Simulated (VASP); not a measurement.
# NdTe (Fm-3m) in VASP: reference runs

Reference runs on NdTe: the cell as given and a disturbed copy.

Everything below comes from runs of VASP 6.6.1. Logs are shortened: lines on timing, memory, paths and dates and some standing lists are left out, and cuts for length are marked.

## Step 1: The structure

The structure is cubic, space group Fm-3m (No. 225). The conventional cell has a = 6.262 Å, b = 6.262 Å, c = 6.262 Å, α = 90.00°, β = 90.00°, γ = 90.00°. Around Nd (site symmetry m-3m) lie 6 Te at 3.13 Å. Around Te (site symmetry m-3m) lie 6 Nd at 3.13 Å.

## Step 2: Single point, PBE, collinear spin, ferromagnetic start

INCAR

```
SYSTEM = NdTe
PREC = Accurate
ENCUT = 520
EDIFF = 1E-7
ISMEAR = -1
SIGMA = 0.05
LREAL = .FALSE.
LASPH = .TRUE.
NELM = 150
ALGO = Normal
ISIF = 2
LWAVE = .FALSE.
LCHARG = .TRUE.
ISPIN = 2
MAGMOM = 3 0
LORBIT = 11
LMAXMIX = 6
GGA = PE
LELF = .TRUE.
LVHAR = .TRUE.
NBANDS = 21
```

KPOINTS

```
regular mesh
0
G
  7 7 7
  0 0 0
```

POSCAR

```
NdTe
1.0
    0.0000000000      3.1310000000      3.1310000000
    3.1310000000      0.0000000000      3.1310000000
    3.1310000000      3.1310000000      0.0000000000
Nd Te
1 1
Direct
    0.0000000000      0.0000000000      0.0000000000
    0.5000000000      0.5000000000      0.5000000000
```

Potentials or basis: VASP PAW PBE potentials, release 64 (Nd, Te).

The run is started by

```console
$ cat potpaw_PBE.64/Nd/POTCAR potpaw_PBE.64/Te/POTCAR > POTCAR
$ mpirun -np 1 vasp_std > vasp.out
```

OUTCAR:

```text
SYSTEM = NdTe
   PREC = Accurate
   ENCUT = 520
   EDIFF = 1E-7
   ISMEAR = -1
   LREAL = .FALSE.
   LASPH = .TRUE.
   NELM = 150
   ISIF = 2
   ISPIN = 2
   LORBIT = 11
   GGA = PE

 ion  position               nearest neighbor table
   1  0.000  0.000  0.000-   2 3.13   2 3.13   2 3.13   2 3.13   2 3.13   2 3.13
   2  0.500  0.500  0.500-   1 3.13   1 3.13   1 3.13   1 3.13   1 3.13   1 3.13

  LATTYP: Found a face centered cubic cell.
 ALAT       =     6.2620000000

  Lattice vectors:

 A1 = (   0.0000000000,   3.1310000000,   3.1310000000)
 A2 = (   3.1310000000,   0.0000000000,   3.1310000000)
 A3 = (   3.1310000000,   3.1310000000,   0.0000000000)

Analysis of symmetry for initial positions (statically):
=====================================================================
 Subroutine PRICEL returns:
 Original cell was already a primitive cell.

 Routine SETGRP: Setting up the symmetry group for a
 face centered cubic supercell.

 Subroutine GETGRP returns: Found 48 space group operations
 (whereof 48 operations were pure point group operations)
 out of a pool of 48 trial point group operations.

The static configuration has the point symmetry O_h .

Analysis of symmetry for dynamics (positions and initial velocities):
=====================================================================
 Subroutine PRICEL returns:
 Original cell was already a primitive cell.

 Routine SETGRP: Setting up the symmetry group for a
 face centered cubic supercell.

 Subroutine GETGRP returns: Found 48 space group operations
 (whereof 48 operations were pure point group operations)
 out of a pool of 48 trial point group operations.

The dynamic configuration has the point symmetry O_h .

Analysis of structural, dynamic, and magnetic symmetry:
=====================================================================
 Subroutine PRICEL returns:
 Original cell was already a primitive cell.

 Routine SETGRP: Setting up the symmetry group for a
 face centered cubic supercell.

 Subroutine GETGRP returns: Found 48 space group operations
 (whereof 48 operations were pure point group operations)
 out of a pool of 48 trial point group operations.

The overall configuration has the point symmetry O_h .

 Subroutine INISYM returns: Found 48 space group operations
 (whereof 48 operations are pure point group operations),
 and found     1 'primitive' translations

----------------------------------------------------------------------------------------

                                     Primitive cell

  volume of cell :      61.3874

  direct lattice vectors                    reciprocal lattice vectors
     0.000000000  3.131000000  3.131000000    -0.159693389  0.159693389  0.159693389
     3.131000000  0.000000000  3.131000000     0.159693389 -0.159693389  0.159693389
     3.131000000  3.131000000  0.000000000     0.159693389  0.159693389 -0.159693389

  length of vectors
     4.427902664  4.427902664  4.427902664     0.276597063  0.276597063  0.276597063

  position of ions in fractional coordinates (direct lattice)
     0.000000000  0.000000000  0.000000000
     0.500000000  0.500000000  0.500000000

  ion indices of the primitive-cell ions
   primitive index   ion index
                 1           1
                 2           2

----------------------------------------------------------------------------------------

 KPOINTS: regular mesh

Automatic generation of k-mesh.
 Grid dimensions read from file:
 generate k-points for:    7    7    7

 Generating k-lattice:

  Cartesian coordinates                     Fractional coordinates (reciprocal lattice)
    -0.022813341  0.022813341  0.022813341     0.142857143  0.000000000  0.000000000
     0.022813341 -0.022813341  0.022813341     0.000000000  0.142857143  0.000000000
     0.022813341  0.022813341 -0.022813341     0.000000000  0.000000000  0.142857143

  Length of vectors
     0.039513866  0.039513866  0.039513866

  Shift w.r.t. Gamma in fractional coordinates (k-lattice)
     0.000000000  0.000000000  0.000000000

 Subroutine IBZKPT returns following result:
 ===========================================

 Found     20 irreducible k-points:

 Following reciprocal coordinates:
            Coordinates               Weight
  0.000000  0.000000  0.000000      1.000000
  0.142857  0.000000  0.000000      8.000000
  0.285714  0.000000  0.000000      8.000000
  0.428571  0.000000  0.000000      8.000000
  0.142857  0.142857  0.000000      6.000000
  0.285714  0.142857  0.000000     24.000000
[... 12 lines left out ...]
 -0.428571  0.428571  0.142857     24.000000
 -0.285714  0.428571  0.142857     24.000000
   k-points           NKPTS =     20   k-points in BZ     NKDIM =     20   number of bands    NBANDS=     21
   number of dos      NEDOS =    301   number of ions     NIONS =      2
   total plane-waves  NPLWV =  46656
   dimension x,y,z NGX =    36 NGY =   36 NGZ =   36
   dimension x,y,z NGXF=    72 NGYF=   72 NGZF=   72
   ions per type =               1   1
   NGX,Y,Z   is equivalent  to a cutoff of  13.52, 13.52, 13.52 a.u.
   NGXF,Y,Z  is equivalent  to a cutoff of  27.03, 27.03, 27.03 a.u.
 SYSTEM =  NdTe
   PREC   = accura    normal or accurate (medium, high low for compatibility)
   ISTART =      0    job   : 0-new  1-cont  2-samecut
   ICHARG =      2    charge: 1-file 2-atom 10-const
   ISPIN  =      2    spin polarized calculation?
   LNONCOLLINEAR =      F non collinear calculations
   LSORBIT =      F    spin-orbit coupling
   LASPH  =      T    aspherical Exc in radial PAW
   ENCUT  =  520.0 eV  38.22 Ry    6.18 a.u.   8.23  8.23  8.23*2*pi/ulx,y,z
   NELM   =    150;   NELMIN=  2; NELMDL= -5     # of ELM steps
   EDIFF  = 0.1E-06   stopping-criterion for ELM
   LREAL  =      F    real-space projection
   EDIFFG = 0.1E-05   stopping-criterion for IOM
   NSW    =      0    number of steps for IOM
   IBRION =     -1    ionic relax: 0-MD 1-quasi-New 2-CG
   NFREE  =      0    steps in history (QN), initial steepest desc. (CG)
   ISIF   =      2    stress and relaxation
   ISYM   =      2    0-nonsym 1-usesym 2-fastsym
   POTIM  = 0.5000    time-step for ionic-motion
   TEBEG  =    0.0;   TEEND  =   0.0 temperature during run
   PSTRESS=    0.0 pullay stress
   NELECT =      20.0000    total number of electrons
   NUPDOWN=      -1.0000    fix difference up-down
   EMIN   =  10.00;   EMAX   =-10.00  energy-range for DOS
   EFERMI =   0.00;   METHOD = LEGACY
   ISMEAR =    -1;   SIGMA  =   0.05  broadening in eV -4-tet -1-fermi 0-gaus
   EFERMI_NEDOS =   21; number of points for ismear=-14 and -15
   IALGO  =     38    algorithm
   IMIX   =      4    mixing-type and parameters
     AMIX     =   0.40;   BMIX     =  1.00
     AMIX_MAG =   1.60;   BMIX_MAG =  1.00
  volume/ion in A,a.u.               =      30.69       207.13
  Fermi-wavevector in a.u.,A,eV,Ry     =   1.126484  2.128746 17.265339  1.268967
  Thomas-Fermi vector in A             =   2.263166
   LORBIT       =     11    0 simple, 1 ext, 2 COOP (PROOUT), +10 PAW based schemes
   GGA     = PE    functional components
   LHFCALC =     F    Hartree Fock is set to
   AEXX    =    0.0000 exact exchange contribution
   IVDW    =     0    specifies the selected vdW correction
   LEPSILON=     F    determine dielectric tensor
   LRPA    =     F    only Hartree local field effects (RPA)
 spin polarized calculation
  energy-cutoff  :      520.00
  volume of cell :       61.39
 maximum number of plane-waves:      1673
 NGX is ok and might be reduce to    36
   NGX = 17   NGY = 17   NGZ = 17

 number of electron      19.9999999 magnetization       3.7021099

 Free energy of the ion-electron system (eV)
  ---------------------------------------------------
  ext. energy  EPLUGINS =         0.00000000
  ---------------------------------------------------
  free energy    TOTEN  =       -12.85472473 eV

  energy without entropy =      -12.81828391  energy(sigma->0) =      -12.83650432

 E-fermi :   6.8260     XC(G=0):  -9.8838

 val. band max:        6.8233965596   @ k =  -0.4286   0.1429   0.0000
 cond. band min:       6.8473219834   @ k =  -0.2857   0.4286   0.1429
 fundamental gap:      0.0239254238
 Fermi energy:         6.8260405469

 spin component 1

 k-point     1 :       0.0000    0.0000    0.0000
  band No.  band energies     occupation
      1     -30.7730      1.00000
      2     -12.0349      1.00000
      3     -12.0349      1.00000
      4     -12.0348      1.00000
      5      -5.5587      1.00000
      6       4.7134      1.00000
[... 13 lines left out ...]
     20       7.8180      0.00000
     21       8.7352      0.00000
[... 433 lines left out ...]
 k-point    20 :      -0.2857    0.4286    0.1429
  band No.  band energies     occupation
      1     -30.7534      1.00000
      2     -12.2240      1.00000
      3     -12.2119      1.00000
      4     -12.1197      1.00000
      5      -4.7276      1.00000
      6       2.6718      1.00000
[... 13 lines left out ...]
     20      10.5341      0.00000
     21      13.1871      0.00000
 Fermi energy:         6.8260405469

 spin component 2

 k-point     1 :       0.0000    0.0000    0.0000
  band No.  band energies     occupation
      1     -29.1976      1.00000
      2     -10.8413      1.00000
      3     -10.8413      1.00000
      4     -10.8413      1.00000
      5      -5.5153      1.00000
      6       4.8919      1.00000
[... 13 lines left out ...]
     20       9.5162      0.00000
     21       9.5162      0.00000
[... 433 lines left out ...]
 k-point    20 :      -0.2857    0.4286    0.1429
  band No.  band energies     occupation
      1     -29.1741      1.00000
      2     -11.0728      1.00000
      3     -11.0475      1.00000
      4     -10.9420      1.00000
      5      -4.6968      1.00000
      6       2.8631      1.00000
[... 13 lines left out ...]
     20      11.1222      0.00000
     21      13.6694      0.00000

------------------------ aborting loop because EDIFF is reached ----------------------------------------

  FORCE on cell =-STRESS in cart. coord.  units (eV):
  Direction    XX          YY          ZZ          XY          YZ          ZX
  --------------------------------------------------------------------------------------
  -------------------------------------------------------------------------------------
  Total        1.7576611      1.7576611      1.7576611      0.0000000      0.0000000     -0.0000000
  in kB       45.8739911     45.8739911     45.8739911      0.0000000      0.0000000     -0.0000000
  external PRESSURE =      45.8739911 kB  Pullay stress =       0.0000000 kB

 VOLUME and BASIS-vectors are now :
 -----------------------------------------------------------------------------
  energy-cutoff  :      520.00
  volume of cell :       61.39
      direct lattice vectors                 reciprocal lattice vectors
     0.000000000  3.131000000  3.131000000    -0.159693389  0.159693389  0.159693389
     3.131000000  0.000000000  3.131000000     0.159693389 -0.159693389  0.159693389
     3.131000000  3.131000000  0.000000000     0.159693389  0.159693389 -0.159693389

 POSITION                                       TOTAL-FORCE (eV/Angst)
 -----------------------------------------------------------------------------------
      0.00000      0.00000      0.00000        -0.000000      0.000000     -0.000000
      3.13100      3.13100      3.13100         0.000000      0.000000      0.000000
 -----------------------------------------------------------------------------------
    total drift:                               -0.000000      0.000000      0.000000

  FREE ENERGIE OF THE ION-ELECTRON SYSTEM (eV)
  ---------------------------------------------------
  free  energy   TOTEN  =       -12.8547247323 eV

  energy  without entropy=      -12.8182839112  energy(sigma->0) =      -12.83650432

 total charge

# of ion       s       p       d       f       tot
--------------------------------------------------
    1        1.981   5.466   0.457   3.365  11.269
    2        1.342   2.159   0.033   0.000   3.534
--------------------------------------------------
tot          3.323   7.626   0.489   3.365  14.803

 magnetization (x)

# of ion       s       p       d       f       tot
--------------------------------------------------
    1       -0.015  -0.124   0.086   3.302   3.248
    2       -0.006  -0.048   0.012   0.000  -0.041
--------------------------------------------------
tot         -0.021  -0.172   0.098   3.302   3.207
```

Run time: 2.5 min. Hardware: 1 thread of Intel Xeon Platinum 8488C (Sapphire Rapids), shared host; peak memory 0.26 GiB.

What came out:

```yaml
Free_energy: -12.8547 eV
Pressure: 4.6 GPa
Band_gap_on_the_k_mesh: none (metal or under the smearing width)
Net_moment: 3.70 μB per cell
Site_moments: Nd +3.25; Te -0.04 μB
Valence_electrons_inside_the_program's_atomic_spheres: Nd 11.27; Te 3.53
```

Levels at points of the mesh, in eV from the Fermi level:
Spin up:
```
           k point  band 9  band 10  band 11  band 12  band 13  band 14  band 15  band 16
(0.00, 0.00, 0.00)   -0.48    -0.48    -0.48     0.23     0.23     0.23     0.36     0.79
```
Spin down:
| k point | band 5 | band 6 | band 7 | band 8 | band 9 | band 10 | band 11 | band 12 |
| --- | --- | --- | --- | --- | --- | --- | --- | --- |
| (0.00, 0.00, 0.00) | -12.34 | -1.93 | -1.93 | -1.93 | 0.77 | 0.77 | 0.77 | 1.46 |

Caveat: the magnetic or orbital state may not be the lowest; spin-orbit coupling is left out, which moves the levels of the heavy elements; without U or exact exchange the f levels are misplaced, which can shift volumes.

(Part 1 of 2 ends here.)
